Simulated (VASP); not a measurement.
# YIn (P4/mmm) in VASP: further runs, part 2 of 3

VASP 6.6.1.

## (3) Single point, PBEsol

This run uses another cell than the first one, of 27.64 Å³/atom, 1.024 times its volume.

Input file INCAR:

```
SYSTEM = YIn
ALGO = Normal
EDIFF = 1E-6
ENCUT = 520
GGA = PS
ISIF = 2
ISMEAR = -1
LASPH = .TRUE.
LCHARG = .FALSE.
LREAL = .FALSE.
LWAVE = .FALSE.
NBANDS = 19
NELM = 60
PREC = Accurate
SIGMA = 0.1
```

Input file KPOINTS:

```
k-points
0
G
  8 8 7
  0 0 0
```

Input file POSCAR:

```
YIn
1.0
    3.6005231102      0.0000000000      0.0000000000
    0.0000000000      3.6005231102      0.0000000000
    0.0000000000      0.0000000000      4.2637420610
Y In
1 1
Direct
    0.0000000000      0.0000000000      0.0000000000
    0.5000000000      0.5000000000      0.5000000000
```

Potentials or basis: VASP PAW PBE potentials, release 64 (Y_sv, In_d).

Command:

```
$ cat potpaw_PBE.64/Y_sv/POTCAR potpaw_PBE.64/In_d/POTCAR > POTCAR
$ mpirun -np 1 vasp_std > vasp.out
```

OUTCAR:

```text
SYSTEM = YIn
   EDIFF = 1E-6
   ENCUT = 520
   GGA = PS
   ISIF = 2
   ISMEAR = -1
   LASPH = .TRUE.
   LREAL = .FALSE.
   NELM = 60
   PREC = Accurate

 ion  position               nearest neighbor table
   1  0.000  0.000  0.000-   2 3.32   2 3.32   2 3.32   2 3.32   2 3.32   2 3.32   2 3.32   2 3.32

   2  0.500  0.500  0.500-   1 3.32   1 3.32   1 3.32   1 3.32   1 3.32   1 3.32   1 3.32   1 3.32

  LATTYP: Found a simple tetragonal cell.
 ALAT       =     3.6005231102
 C/A-ratio  =     1.1842007204

  Lattice vectors:

 A1 = (   3.6005231102,   0.0000000000,   0.0000000000)
 A2 = (   0.0000000000,   3.6005231102,   0.0000000000)
 A3 = (   0.0000000000,   0.0000000000,   4.2637420610)

Analysis of symmetry for initial positions (statically):
=====================================================================
 Subroutine PRICEL returns:
 Original cell was already a primitive cell.

 Routine SETGRP: Setting up the symmetry group for a
 simple tetragonal supercell.

 Subroutine GETGRP returns: Found 16 space group operations
 (whereof 16 operations were pure point group operations)
 out of a pool of 16 trial point group operations.

The static configuration has the point symmetry D_4h.

Analysis of symmetry for dynamics (positions and initial velocities):
=====================================================================
 Subroutine PRICEL returns:
 Original cell was already a primitive cell.

 Routine SETGRP: Setting up the symmetry group for a
 simple tetragonal supercell.

 Subroutine GETGRP returns: Found 16 space group operations
 (whereof 16 operations were pure point group operations)
 out of a pool of 16 trial point group operations.

The dynamic configuration has the point symmetry D_4h.

 Subroutine INISYM returns: Found 16 space group operations
 (whereof 16 operations are pure point group operations),
 and found     1 'primitive' translations

[... 108 lines left out ...]
   EFERMI =   0.00;   METHOD = LEGACY
   ISMEAR =    -1;   SIGMA  =   0.10  broadening in eV -4-tet -1-fermi 0-gaus
   EFERMI_NEDOS =   21; number of points for ismear=-14 and -15
   IALGO  =     38    algorithm
   IMIX   =      4    mixing-type and parameters
     AMIX     =   0.40;   BMIX     =  1.00
     AMIX_MAG =   1.60;   BMIX_MAG =  1.00
  volume/ion in A,a.u.               =      27.64       186.50
  Fermi-wavevector in a.u.,A,eV,Ry     =   1.239666  2.342628 20.909035  1.536771
  Thomas-Fermi vector in A             =   2.374139
   LORBIT       =      0    0 simple, 1 ext, 2 COOP (PROOUT), +10 PAW based schemes
   GGA     = PS    functional components
   LHFCALC =     F    Hartree Fock is set to
   AEXX    =    0.0000 exact exchange contribution
   IVDW    =     0    specifies the selected vdW correction
   LEPSILON=     F    determine dielectric tensor
   LRPA    =     F    only Hartree local field effects (RPA)
 non-spin polarized calculation
  energy-cutoff  :      520.00
  volume of cell :       55.27
 maximum number of plane-waves:      1504
 NGX is ok and might be reduce to    28
   NGX = 13   NGY = 13   NGZ = 15

 number of electron      23.9999997 magnetization

 Free energy of the ion-electron system (eV)
  ---------------------------------------------------
  ext. energy  EPLUGINS =         0.00000000
  ---------------------------------------------------
  free energy    TOTEN  =       -10.87772034 eV

  energy without entropy =      -10.83104851  energy(sigma->0) =      -10.85438443

 E-fermi :   5.4224     XC(G=0): -10.2046

 val. band max:        5.4112324904   @ k =   0.1250   0.1250   0.2857
 cond. band min:       5.4924713334   @ k =   0.3750   0.3750   0.4286
 fundamental gap:      0.0812388430
 Fermi energy:         5.4223522168

 k-point     1 :       0.0000    0.0000    0.0000
  band No.  band energies     occupation
      1     -37.5039      2.00000
      2     -17.5201      2.00000
      3     -17.3648      2.00000
      4     -17.3648      2.00000
      5      -8.8129      2.00000
      6      -8.7330      2.00000
[... 505 lines left out ...]
      6      -8.7207      2.00000
[... 11 lines left out ...]
     18      11.9769      0.00000
     19      12.1846      0.00000

 [... further k-points ...]

------------------------ aborting loop because EDIFF is reached ----------------------------------------

  FORCE on cell =-STRESS in cart. coord.  units (eV):
  Direction    XX          YY          ZZ          XY          YZ          ZX
  --------------------------------------------------------------------------------------
  -------------------------------------------------------------------------------------
  Total       -1.4927464     -1.4927464     -1.5765756      0.0000000      0.0000000      0.0000000
  in kB      -43.2687639    -43.2687639    -45.6986370      0.0000000      0.0000000      0.0000000
  external PRESSURE =     -44.0787216 kB  Pullay stress =       0.0000000 kB

 VOLUME and BASIS-vectors are now :
 -----------------------------------------------------------------------------
  energy-cutoff  :      520.00
  volume of cell :       55.27
      direct lattice vectors                 reciprocal lattice vectors
     3.600523110  0.000000000  0.000000000     0.277737420  0.000000000  0.000000000
     0.000000000  3.600523110  0.000000000     0.000000000  0.277737420  0.000000000
     0.000000000  0.000000000  4.263742061     0.000000000  0.000000000  0.234535764

 POSITION                                       TOTAL-FORCE (eV/Angst)
 -----------------------------------------------------------------------------------
      0.00000      0.00000      0.00000         0.000000      0.000000      0.000000
      1.80026      1.80026      2.13187         0.000000      0.000000      0.000000
 -----------------------------------------------------------------------------------
    total drift:                                0.000000      0.000000      0.000000

  FREE ENERGIE OF THE ION-ELECTRON SYSTEM (eV)
  ---------------------------------------------------
  free  energy   TOTEN  =       -10.8777203410 eV

  energy  without entropy=      -10.8310485135  energy(sigma->0) =      -10.85438443
```

OSZICAR:

```text
N       E                     dE             d eps       ncg     rms          rms(c)
DAV:   1     0.161732239305E+03    0.16173E+03   -0.12195E+04  2292   0.149E+03
DAV:   2    -0.738562085717E+00   -0.16247E+03   -0.15828E+03  2306   0.353E+02
DAV:   3    -0.110210093812E+02   -0.10282E+02   -0.10161E+02  2933   0.857E+01
DAV:   4    -0.114343111545E+02   -0.41330E+00   -0.40860E+00  3519   0.141E+01
DAV:   5    -0.114423445395E+02   -0.80334E-02   -0.80227E-02  2766   0.187E+00    0.233E+01
DAV:   6    -0.109554309965E+02    0.48691E+00   -0.63569E-01  2579   0.572E+00    0.154E+01
DAV:   7    -0.108985163013E+02    0.56915E-01   -0.67326E-01  3035   0.652E+00    0.286E+00
DAV:   8    -0.108786232444E+02    0.19893E-01   -0.14634E-01  2580   0.259E+00    0.426E-01
DAV:   9    -0.108777471091E+02    0.87614E-03   -0.10027E-02  2948   0.659E-01    0.196E-01
DAV:  10    -0.108777192806E+02    0.27829E-04   -0.39188E-04  2915   0.166E-01    0.115E-01
DAV:  11    -0.108777240526E+02   -0.47721E-05   -0.85727E-05  2993   0.801E-02    0.491E-02
DAV:  12    -0.108777201014E+02    0.39513E-05   -0.10231E-05  2572   0.226E-02    0.103E-02
DAV:  13    -0.108777203410E+02   -0.23969E-06   -0.10708E-06  1811   0.676E-03
   1 F= -.10877720E+02 E0= -.10854384E+02  d E =-.466718E-01
```

Run time: 46 s. Hardware: 1 thread of Intel Xeon 6975P-C, shared host; peak memory 0.23 GiB.

What came out:

* Free energy: -10.8777 eV
* Pressure: -4.4 GPa
* Band gap on the k mesh: zero (band 12 reaches 5.63 eV, above the bottom of band 13 at 3.77 eV)

Stress tensor (GPa, compression positive):
```
-4.33  0.00  0.00
 0.00 -4.33  0.00
 0.00  0.00 -4.57
```

Caveat: the PAW data sets were made with another functional, which shifts forces and pressure a little; spin-orbit coupling is left out, which moves the levels of the heavy elements.

## (4) Single point, PBEsol

This run uses another cell than the first one, of 28.30 Å³/atom, 1.049 times its volume.

Input file INCAR:

```
  PREC = Accurate
  ENCUT = 520
  EDIFF = 1E-6
  ISMEAR = -1
  SIGMA = 0.1
  LREAL = False
  LASPH = True
  NELM = 100
  ALGO = Normal
  ISIF = 2
  LWAVE = False
  LCHARG = False
  GGA = PS
  NBANDS = 19
```

Input file KPOINTS:

```
regular mesh
0
Gamma
  8 8 7
```

Input file POSCAR:

```
YIn
1.0
    3.6288748532      0.0000000000      0.0000000000
    0.0000000000      3.6288748532      0.0000000000
    0.0000000000      0.0000000000      4.2973162155
Y In
1 1
Direct
    0.0000000000      0.0000000000      0.0000000000
    0.5000000000      0.5000000000      0.5000000000
```

Potentials or basis: VASP PAW PBE potentials, release 64 (Y_sv, In_d).

Command:

```
$ cat potpaw_PBE.64/Y_sv/POTCAR potpaw_PBE.64/In_d/POTCAR > POTCAR
$ mpirun -np 1 vasp_std > vasp.out
```

OUTCAR:

```text
PREC = Accurate
   ENCUT = 520
   EDIFF = 1E-6
   ISMEAR = -1
   LREAL = False
   LASPH = True
   NELM = 100
   ISIF = 2
   GGA = PS

 ion  position               nearest neighbor table
   1  0.000  0.000  0.000-   2 3.35   2 3.35   2 3.35   2 3.35   2 3.35   2 3.35   2 3.35   2 3.35

   2  0.500  0.500  0.500-   1 3.35   1 3.35   1 3.35   1 3.35   1 3.35   1 3.35   1 3.35   1 3.35

  LATTYP: Found a simple tetragonal cell.
 ALAT       =     3.6288748532
 C/A-ratio  =     1.1842007204

  Lattice vectors:

 A1 = (   3.6288748532,   0.0000000000,   0.0000000000)
 A2 = (   0.0000000000,   3.6288748532,   0.0000000000)
 A3 = (   0.0000000000,   0.0000000000,   4.2973162155)

Analysis of symmetry for initial positions (statically):
=====================================================================
 Subroutine PRICEL returns:
 Original cell was already a primitive cell.

 Routine SETGRP: Setting up the symmetry group for a
 simple tetragonal supercell.

 Subroutine GETGRP returns: Found 16 space group operations
 (whereof 16 operations were pure point group operations)
[... 160 lines left out ...]
  free energy    TOTEN  =       -10.83777847 eV

  energy without entropy =      -10.78967129  energy(sigma->0) =      -10.81372488

 E-fermi :   5.2388     XC(G=0): -10.1012

 val. band max:        5.2357866908   @ k =   0.1250   0.1250   0.2857
 cond. band min:       5.2674029447   @ k =   0.3750   0.3750   0.4286
 fundamental gap:      0.0316162538
 Fermi energy:         5.2388315081

 k-point     1 :       0.0000    0.0000    0.0000
  band No.  band energies     occupation
      1     -37.7607      2.00000
      2     -17.7686      2.00000
      3     -17.6236      2.00000
      4     -17.6236      2.00000
      5      -8.9732      2.00000
      6      -8.8961      2.00000
[... 505 lines left out ...]
      6      -8.8862      2.00000
[... 11 lines left out ...]
     18      11.6241      0.00000
     19      11.8814      0.00000

 [... further k-points ...]

------------------------ aborting loop because EDIFF is reached ----------------------------------------

  FORCE on cell =-STRESS in cart. coord.  units (eV):
  Direction    XX          YY          ZZ          XY          YZ          ZX
  --------------------------------------------------------------------------------------
  -------------------------------------------------------------------------------------
  Total       -1.8603903     -1.8603903     -1.9705794      0.0000000      0.0000000      0.0000000
  in kB      -52.6712173    -52.6712173    -55.7908825      0.0000000      0.0000000      0.0000000
  external PRESSURE =     -53.7111057 kB  Pullay stress =       0.0000000 kB

 VOLUME and BASIS-vectors are now :
 -----------------------------------------------------------------------------
  energy-cutoff  :      520.00
  volume of cell :       56.59
      direct lattice vectors                 reciprocal lattice vectors
     3.628874853  0.000000000  0.000000000     0.275567508  0.000000000  0.000000000
     0.000000000  3.628874853  0.000000000     0.000000000  0.275567508  0.000000000
     0.000000000  0.000000000  4.297316216     0.000000000  0.000000000  0.232703378

 POSITION                                       TOTAL-FORCE (eV/Angst)
 -----------------------------------------------------------------------------------
      0.00000      0.00000      0.00000         0.000000      0.000000      0.000000
      1.81444      1.81444      2.14866         0.000000      0.000000      0.000000
 -----------------------------------------------------------------------------------
    total drift:                                0.000000      0.000000      0.000000

  FREE ENERGIE OF THE ION-ELECTRON SYSTEM (eV)
  ---------------------------------------------------
  free  energy   TOTEN  =       -10.8377784677 eV

  energy  without entropy=      -10.7896712850  energy(sigma->0) =      -10.81372488
```

OSZICAR:

```text
N       E                     dE             d eps       ncg     rms          rms(c)
DAV:   1     0.160261037275E+03    0.16026E+03   -0.12271E+04  2283   0.149E+03
DAV:   2    -0.625059425325E+00   -0.16089E+03   -0.15659E+03  2322   0.351E+02
DAV:   3    -0.109986758280E+02   -0.10374E+02   -0.10260E+02  3012   0.851E+01
DAV:   4    -0.114133067517E+02   -0.41463E+00   -0.41226E+00  3363   0.144E+01
DAV:   5    -0.114214944866E+02   -0.81877E-02   -0.81761E-02  2843   0.198E+00    0.225E+01
DAV:   6    -0.109166657275E+02    0.50483E+00   -0.66851E-01  2588   0.565E+00    0.150E+01
DAV:   7    -0.108586200277E+02    0.58046E-01   -0.68194E-01  2987   0.645E+00    0.299E+00
DAV:   8    -0.108390890461E+02    0.19531E-01   -0.15594E-01  2576   0.255E+00    0.474E-01
DAV:   9    -0.108378279854E+02    0.12611E-02   -0.11682E-02  2943   0.700E-01    0.196E-01
DAV:  10    -0.108377806131E+02    0.47372E-04   -0.53065E-04  2902   0.188E-01    0.116E-01
DAV:  11    -0.108377823771E+02   -0.17640E-05   -0.10197E-04  3039   0.906E-02    0.594E-02
DAV:  12    -0.108377783094E+02    0.40677E-05   -0.10319E-05  2552   0.224E-02    0.112E-02
DAV:  13    -0.108377784677E+02   -0.15831E-06   -0.12089E-06  2064   0.715E-03
   1 F= -.10837778E+02 E0= -.10813725E+02  d E =-.481072E-01
```

It took 43 s on 1 thread of Intel Xeon 6975P-C, shared host; peak memory 0.23 GiB.

What came out:

```yaml
Free_energy: -10.8378 eV
Pressure: -5.4 GPa
Band_gap_on_the_k_mesh: zero (band 12 reaches 5.45 eV, above the bottom of band 13 at 3.60 eV)
```

Levels at points of the mesh, in eV from the Fermi level:
| k point | band 8 | band 9 | band 10 | band 11 | band 12 | band 13 | band 14 | band 15 | band 16 | band 17 |
| --- | --- | --- | --- | --- | --- | --- | --- | --- | --- | --- |
| (0.00, 0.00, 0.00) | -14.08 | -14.06 | -7.70 | -0.47 | -0.17 | 1.11 | 3.18 | 3.18 | 3.92 | 3.95 |
| (0.50, 0.00, 0.00) | -14.07 | -14.01 | -5.17 | -3.71 | -0.47 | 0.30 | 1.49 | 3.32 | 5.12 | 5.22 |
| (0.50, 0.50, 0.00) | -14.04 | -13.95 | -4.30 | -0.99 | -0.99 | 0.21 | 1.39 | 1.39 | 3.37 | 4.02 |

Caveat: the PAW data sets were made with another functional, which shifts forces and pressure a little; spin-orbit coupling is left out, which moves the levels of the heavy elements.

(Part 2 of 3 ends here.)
